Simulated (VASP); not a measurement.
# NaHg3 (Pm-3m) in VASP: single point with r2SCAN+D4

Aim: the single point of NaHg3 with r2SCAN+D4.

Program: VASP 6.6.1. These are calculated values, not measurements. Logs are shortened: lines on timing, memory, paths and dates and some standing lists are left out, and cuts for length are marked.

## (1) The cell of the first run

Symmetry: Pm-3m, No. 221, cubic system. The conventional cell has a = 4.641 Å, b = 4.641 Å, c = 4.641 Å, α = 90.00°, β = 90.00°, γ = 90.00°. Na (site symmetry m-3m) has 12 Hg at 3.28 Å within 4.3 Å. Within 4.3 Å of Hg (site symmetry 4/mmm) lie 4 Na at 3.28 Å and 8 Hg at 3.28 Å.

## (2) Single point, r2SCAN+D4

File POSCAR:

```
NaHg3
1.0
    4.6406290000      0.0000000000      0.0000000000
    0.0000000000      4.6406290000      0.0000000000
    0.0000000000      0.0000000000      4.6406290000
Na Hg
1 3
Direct
    0.0000000000      0.0000000000      0.0000000000
    0.0000000000      0.5000000000      0.5000000000
    0.5000000000      0.0000000000      0.5000000000
    0.5000000000      0.5000000000      0.0000000000
```

File INCAR.step1:

```
SYSTEM = NaHg3
PREC = Accurate
ENCUT = 550
ISMEAR = -1
SIGMA = 0.1
LREAL = .False.
LASPH = .True.
NELM = 120
NBANDS = 30
GGA = PE
ALGO = Normal
EDIFF = 1E-5
LWAVE = .True.
LCHARG = .False.
GGA_COMPAT = .False.
```

File INCAR.step2:

```
SYSTEM = NaHg3
PREC = Accurate
ENCUT = 550
EDIFF = 1E-6
ISMEAR = -1
SIGMA = 0.1
LREAL = .False.
LASPH = .True.
NELM = 120
ALGO = Normal
ISIF = 2
LWAVE = .False.
LCHARG = .True.
METAGGA = R2SCAN
LMIXTAU = .True.
IVDW = 13
VDW_S6 = 1.0
VDW_S8 = 0.6018749
VDW_A1 = 0.51559235
VDW_A2 = 5.77342911
LELF = .True.
LVHAR = .True.
NBANDS = 30
ISTART = 1
GGA_COMPAT = .False.
```

File KPOINTS:

```
regular mesh
0
Gamma
  3 3 3
  0 0 0
```

Potentials or basis: VASP PAW PBE potentials, release 64 (Na_pv, Hg).

The run is started by

```bash
cat potpaw_PBE.64/Na_pv/POTCAR potpaw_PBE.64/Hg/POTCAR > POTCAR
cp INCAR.step1 INCAR
mpirun -np 1 vasp_std > vasp.out
cp INCAR.step2 INCAR
mpirun -np 1 vasp_std > vasp.out
```

OUTCAR:

```text
SYSTEM = NaHg3
   PREC = Accurate
   ENCUT = 550
   EDIFF = 1E-6
   ISMEAR = -1
   LREAL = .False.
   LASPH = .True.
   NELM = 120
   ISIF = 2
   METAGGA = R2SCAN
   IVDW = 13
   ISTART = 1

 ion  position               nearest neighbor table
   1  0.000  0.000  0.000-   2 3.28   3 3.28   4 3.28   2 3.28   3 3.28   2 3.28   4 3.28   2 3.28
                             3 3.28   4 3.28   3 3.28   4 3.28
   2  0.000  0.500  0.500-   1 3.28   3 3.28   4 3.28   1 3.28   4 3.28   1 3.28   3 3.28   1 3.28
                             3 3.28   4 3.28   4 3.28   3 3.28
   3  0.500  0.000  0.500-   1 3.28   2 3.28   4 3.28   1 3.28   4 3.28   2 3.28   4 3.28   4 3.28
                             1 3.28   2 3.28   1 3.28   2 3.28
   4  0.500  0.500  0.000-   1 3.28   2 3.28   3 3.28   2 3.28   3 3.28   1 3.28   3 3.28   3 3.28
                             1 3.28   2 3.28   2 3.28   1 3.28

  LATTYP: Found a simple cubic cell.
 ALAT       =     4.6406290000

  Lattice vectors:

 A1 = (   4.6406290000,   0.0000000000,   0.0000000000)
 A2 = (   0.0000000000,   4.6406290000,   0.0000000000)
 A3 = (   0.0000000000,   0.0000000000,   4.6406290000)

Analysis of symmetry for initial positions (statically):
=====================================================================
 Subroutine PRICEL returns:
 Original cell was already a primitive cell.

 Routine SETGRP: Setting up the symmetry group for a
 simple cubic supercell.

 Subroutine GETGRP returns: Found 48 space group operations
 (whereof 48 operations were pure point group operations)
 out of a pool of 48 trial point group operations.

The static configuration has the point symmetry O_h .

Analysis of symmetry for dynamics (positions and initial velocities):
=====================================================================
 Subroutine PRICEL returns:
 Original cell was already a primitive cell.

 Routine SETGRP: Setting up the symmetry group for a
 simple cubic supercell.

 Subroutine GETGRP returns: Found 48 space group operations
 (whereof 48 operations were pure point group operations)
 out of a pool of 48 trial point group operations.

The dynamic configuration has the point symmetry O_h .

 Subroutine INISYM returns: Found 48 space group operations
 (whereof 48 operations are pure point group operations),
 and found     1 'primitive' translations

----------------------------------------------------------------------------------------

                                     Primitive cell

  volume of cell :      99.9380

  direct lattice vectors                    reciprocal lattice vectors
     4.640629000  0.000000000  0.000000000     0.215488030  0.000000000  0.000000000
     0.000000000  4.640629000  0.000000000     0.000000000  0.215488030  0.000000000
     0.000000000  0.000000000  4.640629000     0.000000000  0.000000000  0.215488030

  length of vectors
     4.640629000  4.640629000  4.640629000     0.215488030  0.215488030  0.215488030

  position of ions in fractional coordinates (direct lattice)
     0.000000000  0.000000000  0.000000000
     0.000000000  0.500000000  0.500000000
     0.500000000  0.000000000  0.500000000
     0.500000000  0.500000000  0.000000000

  ion indices of the primitive-cell ions
   primitive index   ion index
                 1           1
                 2           2
                 3           3
                 4           4

----------------------------------------------------------------------------------------

 KPOINTS: regular mesh

Automatic generation of k-mesh.
 Grid dimensions read from file:
 generate k-points for:    3    3    3

 Generating k-lattice:

  Cartesian coordinates                     Fractional coordinates (reciprocal lattice)
     0.071829343  0.000000000  0.000000000     0.333333333  0.000000000  0.000000000
     0.000000000  0.071829343  0.000000000     0.000000000  0.333333333  0.000000000
     0.000000000  0.000000000  0.071829343     0.000000000  0.000000000  0.333333333

  Length of vectors
     0.071829343  0.071829343  0.071829343

  Shift w.r.t. Gamma in fractional coordinates (k-lattice)
     0.000000000  0.000000000  0.000000000

 Subroutine IBZKPT returns following result:
 ===========================================

 Found      4 irreducible k-points:

 Following reciprocal coordinates:
            Coordinates               Weight
  0.000000  0.000000  0.000000      1.000000
  0.333333  0.000000  0.000000      6.000000
  0.333333  0.333333  0.000000     12.000000
  0.333333  0.333333  0.333333      8.000000
   k-points           NKPTS =      4   k-points in BZ     NKDIM =      4   number of bands    NBANDS=     30
   number of dos      NEDOS =    301   number of ions     NIONS =      4
   total plane-waves  NPLWV =  46656
   dimension x,y,z NGX =    36 NGY =   36 NGZ =   36
   dimension x,y,z NGXF=    72 NGYF=   72 NGZF=   72
   ions per type =               1   3
   NGX,Y,Z   is equivalent  to a cutoff of  12.90, 12.90, 12.90 a.u.
   NGXF,Y,Z  is equivalent  to a cutoff of  25.79, 25.79, 25.79 a.u.
 SYSTEM =  NaHg3
   PREC   = accura    normal or accurate (medium, high low for compatibility)
   ISTART =      1    job   : 0-new  1-cont  2-samecut
   ICHARG =      0    charge: 1-file 2-atom 10-const
   ISPIN  =      1    spin polarized calculation?
   LNONCOLLINEAR =      F non collinear calculations
   LSORBIT =      F    spin-orbit coupling
   LASPH  =      T    aspherical Exc in radial PAW
   ENCUT  =  550.0 eV  40.42 Ry    6.36 a.u.   8.87  8.87  8.87*2*pi/ulx,y,z
   NELM   =    120;   NELMIN=  2; NELMDL=  0     # of ELM steps
   EDIFF  = 0.1E-05   stopping-criterion for ELM
   LREAL  =      F    real-space projection
   EDIFFG = 0.1E-04   stopping-criterion for IOM
   NSW    =      0    number of steps for IOM
   IBRION =     -1    ionic relax: 0-MD 1-quasi-New 2-CG
   NFREE  =      0    steps in history (QN), initial steepest desc. (CG)
   ISIF   =      2    stress and relaxation
   ISYM   =      2    0-nonsym 1-usesym 2-fastsym
   POTIM  = 0.5000    time-step for ionic-motion
   TEBEG  =    0.0;   TEEND  =   0.0 temperature during run
   PSTRESS=    0.0 pullay stress
   NELECT =      43.0000    total number of electrons
   NUPDOWN=      -1.0000    fix difference up-down
   EMIN   =  10.00;   EMAX   =-10.00  energy-range for DOS
   EFERMI =   0.00;   METHOD = LEGACY
   ISMEAR =    -1;   SIGMA  =   0.10  broadening in eV -4-tet -1-fermi 0-gaus
   EFERMI_NEDOS =   21; number of points for ismear=-14 and -15
   IALGO  =     38    algorithm
   IMIX   =      4    mixing-type and parameters
     AMIX     =   0.40;   BMIX     =  1.00
     AMIX_MAG =   1.60;   BMIX_MAG =  1.00
  volume/ion in A,a.u.               =      24.98       168.60
  Fermi-wavevector in a.u.,A,eV,Ry     =   1.235912  2.335535 20.782598  1.527478
  Thomas-Fermi vector in A             =   2.370542
   LORBIT       =      0    0 simple, 1 ext, 2 COOP (PROOUT), +10 PAW based schemes
   METAGGA = R2SCAN    functional components
   LHFCALC =     F    Hartree Fock is set to
   AEXX    =    0.0000 exact exchange contribution
   IVDW    =    13    specifies the selected vdW correction
   LEPSILON=     F    determine dielectric tensor
   LRPA    =     F    only Hartree local field effects (RPA)
 non-spin polarized calculation
  energy-cutoff  :      550.00
  volume of cell :       99.94
 maximum number of plane-waves:      2947
 NGX is ok and might be reduce to    36
   NGX = 17   NGY = 17   NGZ = 17

 number of electron      43.0000006 magnetization

 Free energy of the ion-electron system (eV)
  ---------------------------------------------------
  ext. energy  EPLUGINS =         0.00000000
  ---------------------------------------------------
  free energy    TOTEN  =      -152.28624213 eV

  energy without entropy =     -152.20399445  energy(sigma->0) =     -152.24511829

 E-fermi :   2.5276     XC(G=0): -10.3427

 val. band max:        1.9217434937   @ k =   0.3333   0.0000   0.0000
 cond. band min:       2.5826111534   @ k =   0.3333   0.3333   0.0000
 fundamental gap:      0.6608676596
 Fermi energy:         2.5275897593

 k-point     1 :       0.0000    0.0000    0.0000
  band No.  band energies     occupation
      1     -23.6268      2.00000
      2     -23.6268      2.00000
      3     -23.6268      2.00000
      4      -6.2647      2.00000
      5      -5.7954      2.00000
      6      -5.7954      2.00000
      7      -5.7954      2.00000
      8      -5.7299      2.00000
      9      -5.6211      2.00000
     10      -5.6211      2.00000
     11      -4.8905      2.00000
     12      -4.8905      2.00000
     13      -4.8905      2.00000
     14      -4.4995      2.00000
     15      -4.4995      2.00000
     16      -4.2936      2.00000
     17      -4.0796      2.00000
     18      -4.0796      2.00000
     19      -4.0796      2.00000
     20       1.7438      1.99921
     21       1.7438      1.99921
     22       2.6172      0.57976
     23       2.6172      0.57976
     24       2.6172      0.57976
     25       7.7358      0.00000
     26       9.0892      0.00000
     27       9.0892      0.00000
     28       9.0892      0.00000
     29      10.6159      0.00000
     30      10.6159      0.00000

 k-point     2 :       0.3333    0.0000    0.0000
  band No.  band energies     occupation
      1     -23.6286      2.00000
      2     -23.6269      2.00000
      3     -23.6269      2.00000
      4      -5.7421      2.00000
      5      -5.7162      2.00000
      6      -5.6150      2.00000
      7      -5.5031      2.00000
      8      -5.5031      2.00000
      9      -5.3095      2.00000
     10      -5.1008      2.00000
     11      -4.9786      2.00000
     12      -4.9306      2.00000
     13      -4.9306      2.00000
     14      -4.6770      2.00000
     15      -4.5705      2.00000
     16      -4.5705      2.00000
     17      -4.5574      2.00000
     18      -4.4688      2.00000
     19      -4.0793      2.00000
     20      -2.0882      2.00000
     21       1.9217      1.99533
     22       3.7900      0.00001
     23       3.7900      0.00001
     24       5.5938      0.00000
     25       6.5914      0.00000
     26       7.1100      0.00000
     27       7.1100      0.00000
     28       8.5382      0.00000
     29      10.4331      0.00000
     30      11.0516      0.00000

 k-point     3 :       0.3333    0.3333    0.0000
  band No.  band energies     occupation
      1     -23.6285      2.00000
      2     -23.6283      2.00000
      3     -23.6269      2.00000
      4      -5.6246      2.00000
      5      -5.5375      2.00000
      6      -5.3352      2.00000
      7      -5.3192      2.00000
      8      -5.3151      2.00000
      9      -5.2214      2.00000
     10      -5.1857      2.00000
     11      -5.1187      2.00000
     12      -5.0691      2.00000
     13      -4.7700      2.00000
     14      -4.7667      2.00000
     15      -4.7100      2.00000
     16      -4.7043      2.00000
     17      -4.5878      2.00000
     18      -4.4128      2.00000
     19      -3.9860      2.00000
     20      -1.3438      2.00000
     21      -0.8919      2.00000
     22       2.5826      0.73163
     23       4.9317      0.00000
     24       5.2680      0.00000
     25       7.1636      0.00000
     26       7.1676      0.00000
     27       8.0214      0.00000
     28       9.1115      0.00000
     29      10.3075      0.00000
     30      11.1567      0.00000

 k-point     4 :       0.3333    0.3333    0.3333
  band No.  band energies     occupation
      1     -23.6283      2.00000
      2     -23.6280      2.00000
      3     -23.6280      2.00000
      4      -5.8091      2.00000
      5      -5.5479      2.00000
      6      -5.5479      2.00000
      7      -5.5427      2.00000
      8      -5.2831      2.00000
      9      -5.2831      2.00000
     10      -5.0870      2.00000
     11      -5.0695      2.00000
     12      -4.8377      2.00000
     13      -4.8377      2.00000
     14      -4.7340      2.00000
     15      -4.7340      2.00000
     16      -4.5630      2.00000
     17      -4.5630      2.00000
     18      -4.2131      2.00000
     19      -3.1402      2.00000
     20      -0.6007      2.00000
     21      -0.6007      2.00000
     22       1.3406      1.99999
     23       2.9397      0.03192
     24       2.9397      0.03192
     25       4.4319      0.00000
     26       7.9619      0.00000
     27      10.6084      0.00000
     28      10.6084      0.00000
     29      12.6038      0.00000
     30      12.7211      0.00000

------------------------ aborting loop because EDIFF is reached ----------------------------------------

  DFT-D4 for vdW energy calculation

  Edisp (eV):   -0.39393

  FORCE on cell =-STRESS in cart. coord.  units (eV):
  Direction    XX          YY          ZZ          XY          YZ          ZX
  --------------------------------------------------------------------------------------
  -------------------------------------------------------------------------------------
  Total       0.46092     0.46092     0.46092     0.00000    -0.00000     0.00000
  in kB       7.38937     7.38937     7.38937     0.00000    -0.00000     0.00000
  external pressure =        7.39 kB  Pullay stress =        0.00 kB

 VOLUME and BASIS-vectors are now :
 -----------------------------------------------------------------------------
  energy-cutoff  :      550.00
  volume of cell :       99.94
      direct lattice vectors                 reciprocal lattice vectors
     4.640629000  0.000000000  0.000000000     0.215488030  0.000000000  0.000000000
     0.000000000  4.640629000  0.000000000     0.000000000  0.215488030  0.000000000
     0.000000000  0.000000000  4.640629000     0.000000000  0.000000000  0.215488030

 POSITION                                       TOTAL-FORCE (eV/Angst)
 -----------------------------------------------------------------------------------
      0.00000      0.00000      0.00000         0.000000      0.000000      0.000000
      0.00000      2.32031      2.32031         0.000000      0.000000      0.000000
      2.32031      0.00000      2.32031         0.000000      0.000000      0.000000
      2.32031      2.32031      0.00000         0.000000      0.000000      0.000000
 -----------------------------------------------------------------------------------
    total drift:                                0.000000      0.000000      0.000000

  FREE ENERGIE OF THE ION-ELECTRON SYSTEM (eV)
  ---------------------------------------------------
  free  energy   TOTEN  =      -152.6801698271 eV

  energy  without entropy=     -152.5979221409  energy(sigma->0) =     -152.63904598
```

Run time: 75 s. Hardware: 1 thread of Intel Xeon 8481C, shared host; peak memory 0.22 GiB.

What came out:

```
Free energy                : -152.6802 eV
Pressure                   : 0.7 GPa
Band gap on the k mesh     : zero (an odd number of electrons rules out a gap without spin polarisation)
Dispersion energy per atom : -0.098 eV
```

Caveat: the k points lie up to 0.45 Å⁻¹ apart, too coarse for converged energies and pressures of a metal; the PAW data sets were made with another functional, which shifts forces and pressure a little; spin-orbit coupling is left out, which moves the levels of the heavy elements.

The gap in the log of VASP goes by the Fermi energy; the results here count the filled bands.